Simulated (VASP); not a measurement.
# LiPb (P4/mmm) in VASP: further runs

The runs below take LiPb through single point, with PBEsol.

Everything below comes from runs of VASP 6.6.1. Logs are shortened: lines on timing, memory, paths and dates and some standing lists are left out, and cuts for length are marked.

**1. The cell of the first run**

It takes space group P4/mmm (No. 123, tetragonal). The conventional cell has a = 3.452 Å, b = 3.452 Å, c = 3.522 Å, α = 90.00°, β = 90.00°, γ = 90.00°. Li (site symmetry 4/mmm) has 8 Pb at 3.01 Å and 6 Li at 3.45 to 3.52 Å within 4.0 Å. Pb (site symmetry 4/mmm) has 8 Li at 3.01 Å and 6 Pb at 3.45 to 3.52 Å within 4.0 Å.

**2. Single point, PBEsol (strain -0.0200 x Voigt [1, 1, 0, 0, 0, 0])**

INCAR reads:

```
PREC = Accurate ; ENCUT = 520
EDIFF = 1E-7 ; ISMEAR = 0
SIGMA = 0.15 ; LREAL = F
LASPH = T ; NELM = 80
ALGO = Fast ; ISIF = 2
LWAVE = F ; LCHARG = F
GGA = PS ; NBANDS = 16
```

KPOINTS reads:

```
regular mesh
0
Gamma
  14 14 14
```

POSCAR reads:

```
LiPb
1.0
    3.4515600000      0.0000000000      0.0000000000
    0.0000000000      3.4515600000      0.0000000000
    0.0000000000      0.0000000000      3.5220000000
Li Pb
1 1
Direct
    0.5000000000      0.5000000000      0.5000000000
    0.0000000000      0.0000000000      0.0000000000
```

Potentials or basis: VASP PAW PBE potentials, release 64 (Li_sv, Pb_d).

Launch:

```sh
$ cat potpaw_PBE.64/Li_sv/POTCAR potpaw_PBE.64/Pb_d/POTCAR > POTCAR
$ mpirun -np 1 vasp_std > vasp.out
```

OUTCAR:

```text
PREC = Accurate
   ENCUT = 520
   EDIFF = 1E-7
   ISMEAR = 0
   LREAL = F
   LASPH = T
   NELM = 80
   ISIF = 2
   GGA = PS

 ion  position               nearest neighbor table
   1  0.500  0.500  0.500-   2 3.01   2 3.01   2 3.01   2 3.01   2 3.01   2 3.01   2 3.01   2 3.01

   2  0.000  0.000  0.000-   1 3.01   1 3.01   1 3.01   1 3.01   1 3.01   1 3.01   1 3.01   1 3.01

  LATTYP: Found a simple tetragonal cell.
 ALAT       =     3.4515600000
 C/A-ratio  =     1.0204081633

  Lattice vectors:

 A1 = (   3.4515600000,   0.0000000000,   0.0000000000)
 A2 = (   0.0000000000,   3.4515600000,   0.0000000000)
 A3 = (   0.0000000000,   0.0000000000,   3.5220000000)

Analysis of symmetry for initial positions (statically):
=====================================================================
 Subroutine PRICEL returns:
 Original cell was already a primitive cell.

 Routine SETGRP: Setting up the symmetry group for a
 simple tetragonal supercell.

 Subroutine GETGRP returns: Found 16 space group operations
 (whereof 16 operations were pure point group operations)
 out of a pool of 16 trial point group operations.

The static configuration has the point symmetry D_4h.

Analysis of symmetry for dynamics (positions and initial velocities):
=====================================================================
 Subroutine PRICEL returns:
 Original cell was already a primitive cell.

 Routine SETGRP: Setting up the symmetry group for a
 simple tetragonal supercell.

 Subroutine GETGRP returns: Found 16 space group operations
 (whereof 16 operations were pure point group operations)
 out of a pool of 16 trial point group operations.

The dynamic configuration has the point symmetry D_4h.

 Subroutine INISYM returns: Found 16 space group operations
 (whereof 16 operations are pure point group operations),
 and found     1 'primitive' translations

----------------------------------------------------------------------------------------

                                     Primitive cell

  volume of cell :      41.9585

  direct lattice vectors                    reciprocal lattice vectors
     3.451560000  0.000000000  0.000000000     0.289724067  0.000000000  0.000000000
     0.000000000  3.451560000  0.000000000     0.000000000  0.289724067  0.000000000
     0.000000000  0.000000000  3.522000000     0.000000000  0.000000000  0.283929585

  length of vectors
     3.451560000  3.451560000  3.522000000     0.289724067  0.289724067  0.283929585

  position of ions in fractional coordinates (direct lattice)
     0.500000000  0.500000000  0.500000000
     0.000000000  0.000000000  0.000000000

  ion indices of the primitive-cell ions
   primitive index   ion index
                 1           1
                 2           2

----------------------------------------------------------------------------------------

 KPOINTS: regular mesh

Automatic generation of k-mesh.
 Grid dimensions read from file:
 generate k-points for:   14   14   14

 Generating k-lattice:

  Cartesian coordinates                     Fractional coordinates (reciprocal lattice)
     0.020694576  0.000000000  0.000000000     0.071428571  0.000000000  0.000000000
     0.000000000  0.020694576  0.000000000     0.000000000  0.071428571  0.000000000
     0.000000000  0.000000000  0.020280685     0.000000000  0.000000000  0.071428571

  Length of vectors
     0.020694576  0.020694576  0.020280685

  Shift w.r.t. Gamma in fractional coordinates (k-lattice)
     0.000000000  0.000000000  0.000000000

 Subroutine IBZKPT returns following result:
 ===========================================

 Found    288 irreducible k-points:

 Following reciprocal coordinates:
            Coordinates               Weight
  0.000000  0.000000  0.000000      1.000000
  0.071429  0.000000  0.000000      4.000000
  0.142857  0.000000  0.000000      4.000000
  0.214286  0.000000  0.000000      4.000000
  0.285714  0.000000  0.000000      4.000000
  0.357143  0.000000  0.000000      4.000000
[... 16 lines left out ...]
  0.285714  0.214286  0.000000      8.000000
  0.357143  0.214286  0.000000      8.000000
 [... further k-points ...]
   k-points           NKPTS =    288   k-points in BZ     NKDIM =    288   number of bands    NBANDS=     16
   number of dos      NEDOS =    301   number of ions     NIONS =      2
   total plane-waves  NPLWV =  21952
   dimension x,y,z NGX =    28 NGY =   28 NGZ =   28
   dimension x,y,z NGXF=    56 NGYF=   56 NGZF=   56
   ions per type =               1   1
   NGX,Y,Z   is equivalent  to a cutoff of  13.49, 13.49, 13.22 a.u.
   NGXF,Y,Z  is equivalent  to a cutoff of  26.97, 26.97, 26.43 a.u.
 SYSTEM =  unknown system
   PREC   = accura    normal or accurate (medium, high low for compatibility)
   ISTART =      0    job   : 0-new  1-cont  2-samecut
   ICHARG =      2    charge: 1-file 2-atom 10-const
   ISPIN  =      1    spin polarized calculation?
[... 26 lines left out ...]
  volume/ion in A,a.u.               =      20.98       141.58
  Fermi-wavevector in a.u.,A,eV,Ry     =   1.211391  2.289197 19.966122  1.467469
  Thomas-Fermi vector in A             =   2.346908
   LORBIT       =      0    0 simple, 1 ext, 2 COOP (PROOUT), +10 PAW based schemes
   GGA     = PS    functional components
   LHFCALC =     F    Hartree Fock is set to
   AEXX    =    0.0000 exact exchange contribution
   IVDW    =     0    specifies the selected vdW correction
   LEPSILON=     F    determine dielectric tensor
   LRPA    =     F    only Hartree local field effects (RPA)
 non-spin polarized calculation
 RMM-DIIS sequential band-by-band and
 Gauss-broadening in eV      SIGMA  =   0.15
  energy-cutoff  :      520.00
  volume of cell :       41.96
 maximum number of plane-waves:      1157
 NGX is ok and might be reduce to    28
   NGX = 13   NGY = 13   NGZ = 13

 number of electron      17.0000007 magnetization

 Free energy of the ion-electron system (eV)
  ---------------------------------------------------
  ext. energy  EPLUGINS =         0.00000000
  ---------------------------------------------------
  free energy    TOTEN  =        -6.55589489 eV

  energy without entropy =       -6.54867898  energy(sigma->0) =       -6.55228694

 E-fermi :   5.9189     XC(G=0):  -9.8009

 val. band max:        5.8882812807   @ k =   0.3571   0.3571   0.5000
 cond. band min:       5.9370675439   @ k =   0.2143   0.0000   0.2857
 fundamental gap:      0.0487862632
 Fermi energy:         5.9188700047

 k-point     1 :       0.0000    0.0000    0.0000
  band No.  band energies     occupation
      1     -40.0544      2.00000
      2     -10.9789      2.00000
      3     -10.9541      2.00000
      4     -10.6750      2.00000
      5     -10.6750      2.00000
      6     -10.6659      2.00000
[... 8 lines left out ...]
     15      19.2573      0.00000
     16      19.2575      0.00000

 k-point     2 :       0.0714    0.0000    0.0000
  band No.  band energies     occupation
      1     -40.0542      2.00000
      2     -10.9701      2.00000
      3     -10.9484      2.00000
      4     -10.6800      2.00000
      5     -10.6745      2.00000
      6     -10.6707      2.00000
[... 8 lines left out ...]
     15      18.9946      0.00000
     16      19.0049      0.00000

 k-point     3 :       0.1429    0.0000    0.0000
  band No.  band energies     occupation
      1     -40.0539      2.00000
      2     -10.9599      2.00000
      3     -10.9182      2.00000
      4     -10.6940      2.00000
      5     -10.6844      2.00000
      6     -10.6733      2.00000
[... 8 lines left out ...]
     15      18.1898      0.00000
     16      18.4308      0.00000

 k-point     4 :       0.2143    0.0000    0.0000
  band No.  band energies     occupation
      1     -40.0535      2.00000
      2     -10.9544      2.00000
      3     -10.8658      2.00000
      4     -10.7142      2.00000
      5     -10.7041      2.00000
      6     -10.6715      2.00000
[... 8 lines left out ...]
     15      17.0819      0.00000
     16      17.9996      0.00000
[... 324 lines left out ...]
 k-point    22 :       0.2143    0.2143    0.0000
  band No.  band energies     occupation
      1     -40.0528      2.00000
      2     -10.8920      2.00000
      3     -10.8112      2.00000
      4     -10.7471      2.00000
      5     -10.7115      2.00000
      6     -10.7084      2.00000
[... 8 lines left out ...]
     15      16.9043      0.00000
     16      17.3814      0.00000

 k-point    23 :       0.2857    0.2143    0.0000
  band No.  band energies     occupation
      1     -40.0524      2.00000
      2     -10.8802      2.00000
      3     -10.7717      2.00000
      4     -10.7565      2.00000
      5     -10.7319      2.00000
      6     -10.7074      2.00000
[... 8 lines left out ...]
     15      17.1989      0.00000
     16      19.0203      0.00000

 k-point    24 :       0.3571    0.2143    0.0000
  band No.  band energies     occupation
      1     -40.0521      2.00000
      2     -10.8736      2.00000
      3     -10.7936      2.00000
      4     -10.7514      2.00000
      5     -10.7052      2.00000
      6     -10.7035      2.00000
[... 8 lines left out ...]
     15      17.6557      0.00000
     16      19.4955      0.00000

 [... further k-points ...]
[... 5 lines left out ...]
  --------------------------------------------------------------------------------------
  -------------------------------------------------------------------------------------
  Total        0.3715015      0.3715015      0.1609406      0.0000000      0.0000000      0.0000000
  in kB       14.1857054     14.1857054      6.1454817      0.0000000      0.0000000      0.0000000
  external PRESSURE =      11.5056308 kB  Pullay stress =       0.0000000 kB

 VOLUME and BASIS-vectors are now :
 -----------------------------------------------------------------------------
  energy-cutoff  :      520.00
  volume of cell :       41.96
      direct lattice vectors                 reciprocal lattice vectors
     3.451560000  0.000000000  0.000000000     0.289724067  0.000000000  0.000000000
     0.000000000  3.451560000  0.000000000     0.000000000  0.289724067  0.000000000
     0.000000000  0.000000000  3.522000000     0.000000000  0.000000000  0.283929585

 POSITION                                       TOTAL-FORCE (eV/Angst)
 -----------------------------------------------------------------------------------
      1.72578      1.72578      1.76100         0.000000      0.000000      0.000000
      0.00000      0.00000      0.00000         0.000000      0.000000      0.000000
 -----------------------------------------------------------------------------------
    total drift:                               -0.000000      0.000000      0.000000

  FREE ENERGIE OF THE ION-ELECTRON SYSTEM (eV)
  ---------------------------------------------------
  free  energy   TOTEN  =        -6.5558948903 eV

  energy  without entropy=       -6.5486789824  energy(sigma->0) =       -6.55228694
```

Run time: 3 min. Hardware: 1 thread of Intel Xeon Platinum 8488C (Sapphire Rapids), shared host; peak memory 0.3 GiB.

Results:

```
Free energy            : -6.5559 eV
Band gap on the k mesh : zero (an odd number of electrons rules out a gap without spin polarisation)
```

Caveat: the cell differs from its parent crystal (strain -0.0200 x Voigt [1, 1, 0, 0, 0, 0]); the cutoff is under 1.25 times the usual one of these potentials, so pressure, stress and relaxed cells hold a basis-set (Pulay) error; the PAW data sets were made with another functional, which shifts forces and pressure a little; spin-orbit coupling is left out, which moves the levels of the heavy elements.

**3. Single point, PBEsol (strain -0.0150 x Voigt [1, 1, 0, 0, 0, 0])**

INCAR reads:

```
SYSTEM = LiPb
PREC = Accurate
ENCUT = 520
EDIFF = 1E-6
ISMEAR = 0
SIGMA = 0.15
LREAL = .False.
LASPH = .True.
NELM = 60
ALGO = Fast
ISIF = 2
LWAVE = .False.
LCHARG = .False.
GGA = PS
NBANDS = 16
```

KPOINTS reads:

```
Automatic mesh
0
Gamma
  14 14 14
  0 0 0
```

POSCAR reads:

```
LiPb
1.0
    3.4691700000      0.0000000000      0.0000000000
    0.0000000000      3.4691700000      0.0000000000
    0.0000000000      0.0000000000      3.5220000000
Li Pb
1 1
Direct
    0.5000000000      0.5000000000      0.5000000000
    0.0000000000      0.0000000000      0.0000000000
```

Potentials or basis: VASP PAW PBE potentials, release 64 (Li_sv, Pb_d).

Launch:

```sh
$ cat potpaw_PBE.64/Li_sv/POTCAR potpaw_PBE.64/Pb_d/POTCAR > POTCAR
$ mpirun -np 1 vasp_std > vasp.out
```

Run time: 2.3 min. Hardware: 1 thread of Intel Xeon Platinum 8488C (Sapphire Rapids), shared host; peak memory 0.3 GiB.

It converged, with:

```
Free energy            : -6.5593 eV
Band gap on the k mesh : zero (an odd number of electrons rules out a gap without spin polarisation)
```

Levels at points of the mesh, in eV from the Fermi level:
```csv
k point,band 5,band 6,band 7,band 8,band 9,band 10,band 11,band 12,band 13,band 14
"(0.00, 0.00, 0.00)",-16.58,-16.58,-10.74,2.10,2.44,2.44,5.81,6.53,6.68,13.11
"(0.50, 0.00, 0.00)",-16.61,-16.57,-9.08,-4.14,4.59,4.95,6.16,7.29,7.61,8.22
"(0.50, 0.50, 0.00)",-16.66,-16.43,-7.21,-2.87,-2.87,2.39,6.62,8.40,8.93,8.93
"(0.00, 0.00, 0.50)",-16.63,-16.57,-9.21,-4.15,4.83,4.83,6.32,7.53,7.53,8.31
"(0.50, 0.00, 0.50)",-16.65,-16.44,-7.34,-2.97,-2.89,2.32,6.86,8.63,9.18,9.24
"(0.50, 0.50, 0.50)",-16.44,-16.43,-5.61,-0.68,-0.68,-0.55,2.52,2.52,2.54,6.42
```

Caveat: the cell differs from its parent crystal (strain -0.0150 x Voigt [1, 1, 0, 0, 0, 0]); the cutoff is under 1.25 times the usual one of these potentials, so pressure, stress and relaxed cells hold a basis-set (Pulay) error; the PAW data sets were made with another functional, which shifts forces and pressure a little; spin-orbit coupling is left out, which moves the levels of the heavy elements.

**4. Single point, PBEsol (strain -0.0100 x Voigt [1, 1, 0, 0, 0, 0])**

INCAR reads:

```
PREC = Accurate
ENCUT = 520
EDIFF = 1E-6
ISMEAR = 0
SIGMA = 0.15
LREAL = F
LASPH = T
NELM = 60
ALGO = Fast
ISIF = 2
LWAVE = F
LCHARG = T
GGA = PS
LELF = T
LVHAR = T
NBANDS = 16
```

KPOINTS reads:

```
regular mesh
0
Gamma
  14 14 14
```

POSCAR reads:

```
LiPb
1.0
    3.4867800000      0.0000000000      0.0000000000
    0.0000000000      3.4867800000      0.0000000000
    0.0000000000      0.0000000000      3.5220000000
Li Pb
1 1
Direct
    0.5000000000      0.5000000000      0.5000000000
    0.0000000000      0.0000000000      0.0000000000
```

Launch:

```sh
$ cat potpaw_PBE.64/Li_sv/POTCAR potpaw_PBE.64/Pb_d/POTCAR > POTCAR
$ mpirun -np 1 vasp_std > vasp.out
```

Run time: 2.2 min. Hardware: 1 thread of Intel Xeon Platinum 8488C (Sapphire Rapids), shared host; peak memory 0.3 GiB.

Results (log left out):

```
Free energy            : -6.5615 eV
Band gap on the k mesh : zero (an odd number of electrons rules out a gap without spin polarisation)
```

Levels at points of the mesh, in eV from the Fermi level:
| k point | band 6 | band 7 | band 8 | band 9 | band 10 | band 11 | band 12 | band 13 |
| --- | --- | --- | --- | --- | --- | --- | --- | --- |
| (0.00, 0.00, 0.00) | -16.57 | -10.68 | 2.17 | 2.40 | 2.40 | 5.75 | 6.50 | 6.62 |
| (0.50, 0.00, 0.00) | -16.56 | -9.06 | -4.09 | 4.62 | 4.85 | 6.13 | 7.32 | 7.53 |
| (0.50, 0.50, 0.00) | -16.43 | -7.24 | -2.85 | -2.85 | 2.37 | 6.60 | 8.42 | 8.96 |
| (0.00, 0.00, 0.50) | -16.56 | -9.14 | -4.10 | 4.78 | 4.78 | 6.23 | 7.48 | 7.48 |
| (0.50, 0.00, 0.50) | -16.44 | -7.33 | -2.91 | -2.85 | 2.32 | 6.76 | 8.58 | 9.12 |
| (0.50, 0.50, 0.50) | -16.43 | -5.64 | -0.65 | -0.65 | -0.57 | 2.52 | 2.52 | 2.54 |

Caveat: the cell differs from its parent crystal (strain -0.0100 x Voigt [1, 1, 0, 0, 0, 0]); the cutoff is under 1.25 times the usual one of these potentials, so pressure, stress and relaxed cells hold a basis-set (Pulay) error; the PAW data sets were made with another functional, which shifts forces and pressure a little; spin-orbit coupling is left out, which moves the levels of the heavy elements.

**5. Single point, PBEsol (strain -0.0050 x Voigt [1, 1, 0, 0, 0, 0])**

INCAR reads:

```
PREC = Accurate
ENCUT = 520
EDIFF = 1E-7
ISMEAR = 0
SIGMA = 0.15
LREAL = False
LASPH = True
NELM = 100
ALGO = Fast
ISIF = 2
LWAVE = False
LCHARG = False
GGA = PS
NBANDS = 16
```

KPOINTS reads:

```
Automatic mesh
0
Gamma
  14 14 14
```

POSCAR reads:

```
LiPb
1.0
    3.5043900000      0.0000000000      0.0000000000
    0.0000000000      3.5043900000      0.0000000000
    0.0000000000      0.0000000000      3.5220000000
Li Pb
1 1
Direct
    0.5000000000      0.5000000000      0.5000000000
    0.0000000000      0.0000000000      0.0000000000
```

Launch:

```sh
$ cat potpaw_PBE.64/Li_sv/POTCAR potpaw_PBE.64/Pb_d/POTCAR > POTCAR
$ mpirun -np 1 vasp_std > vasp.out
```

It took 3 min on 1 thread of Intel Xeon Platinum 8488C (Sapphire Rapids), shared host; peak memory 0.3 GiB.

The run converged. Its results:

```
Free energy            : -6.5625 eV
Band gap on the k mesh : zero (an odd number of electrons rules out a gap without spin polarisation)
```

Levels at points of the mesh, in eV from the Fermi level:
```csv
k point,band 6,band 7,band 8,band 9,band 10,band 11,band 12,band 13
"(0.00, 0.00, 0.00)",-16.56,-10.62,2.24,2.35,2.35,5.68,6.50,6.56
"(0.50, 0.00, 0.00)",-16.56,-9.04,-4.05,4.64,4.76,6.09,7.36,7.46
"(0.50, 0.50, 0.00)",-16.43,-7.27,-2.82,-2.82,2.34,6.58,8.45,8.98
"(0.00, 0.00, 0.50)",-16.56,-9.08,-4.05,4.72,4.72,6.13,7.43,7.43
"(0.50, 0.00, 0.50)",-16.43,-7.31,-2.85,-2.82,2.32,6.66,8.53,9.06
"(0.50, 0.50, 0.50)",-16.42,-5.67,-0.62,-0.62,-0.58,2.53,2.53,2.54
```

Caveat: the cell differs from its parent crystal (strain -0.0050 x Voigt [1, 1, 0, 0, 0, 0]); the cutoff is under 1.25 times the usual one of these potentials, so pressure, stress and relaxed cells hold a basis-set (Pulay) error; the PAW data sets were made with another functional, which shifts forces and pressure a little; spin-orbit coupling is left out, which moves the levels of the heavy elements.

**6. The runs side by side**

| cell | further INCAR settings | gap on the mesh (eV) |
| --- | --- | --- |
| a = 3.452, b = 3.452, c = 3.522 Å, 2 atoms | ALGO = Fast; EDIFF = 1e-07; NBANDS = 16 | none |
| a = 3.469, b = 3.469, c = 3.522 Å, 2 atoms | ALGO = Fast; EDIFF = 1e-06; NBANDS = 16 | none |
| a = 3.487, b = 3.487, c = 3.522 Å, 2 atoms | ALGO = Fast; EDIFF = 1e-06; NBANDS = 16 | none |
| a = 3.504, b = 3.504, c = 3.522 Å, 2 atoms | ALGO = Fast; EDIFF = 1e-07; NBANDS = 16 | none |

Alike in all rows: task single point; level PBEsol; potentials or basis VASP PAW PBE potentials, release 64 (Li_sv, Pb_d); no spin polarisation; k mesh 14 × 14 × 14; cutoff (eV) 520; smearing gaussian 0.15 eV.

Caveats: the cutoff is under 1.25 times the usual one of these potentials, so pressure, stress and relaxed cells hold a basis-set (Pulay) error; the PAW data sets were made with another functional, which shifts forces and pressure a little; spin-orbit coupling is left out, which moves the levels of the heavy elements.

Absolute energies hang on the potentials; compare differences alone.

The gap in the log of VASP goes by the Fermi energy; the results here count the filled bands.